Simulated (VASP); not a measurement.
Here is a VASP 6.6.1 calculation.

Contents of INCAR:

```
PREC = Accurate
ENCUT = 500
EDIFF = 1E-6
ISMEAR = -1
SIGMA = 0.05
LREAL = False
LASPH = True
NELM = 120
ALGO = Normal
ISIF = 2
LWAVE = False
LCHARG = False
GGA = PS
NBANDS = 27
GGA_COMPAT = False
```

The input KPOINTS:

```
regular mesh
0
Gamma
  3 3 3
```

The input POSCAR:

```
CdPbS2
1.0
    4.0915800000      0.0000000000      0.0000000000
    0.0000000000      4.0915800000      0.0000000000
    0.0000000000      0.0000000000      5.7944300000
Cd Pb S
1 1 2
Direct
    0.9964500000     -0.0009704698      0.9969800000
    0.5011800000      0.5038300000      0.5018400000
    0.0060200000      0.9969600000      0.5036300000
    0.4986300000      0.5044400000      0.9946100000
```

Potentials or basis: VASP PAW PBE potentials, release 64 (Cd, Pb_d, S).

Launch:

```bash
$ cat potpaw_PBE.64/Cd/POTCAR potpaw_PBE.64/Pb_d/POTCAR potpaw_PBE.64/S/POTCAR > POTCAR
$ mpirun -np 1 vasp_std > vasp.out
```

Task: Predict the band gap on the k mesh.

Result: Zero (bands 19 and 20 overlap by 0.29 eV).

Task: Estimate the pressure.

Result: -3.9 GPa.

Task: Estimate the largest force.

Result: 0.117 eV/Å.

Stress tensor (GPa, compression positive):
```
-3.42 -0.01  0.00
-0.01 -3.42 -0.01
 0.00 -0.01 -4.96
```

Caveat: the k points lie up to 0.51 Å⁻¹ apart; semilocal functionals underestimate gaps, and a narrow one can read as zero; the PAW data sets were made with another functional, which shifts forces and pressure a little; spin-orbit coupling is left out, which moves the levels of the heavy elements.

Timing: the PBEsol single point behind this (4 atoms in its input) took 29 s (wall time) on one MPI rank of Intel Xeon 8481C. The host was shared, so the time is rough.
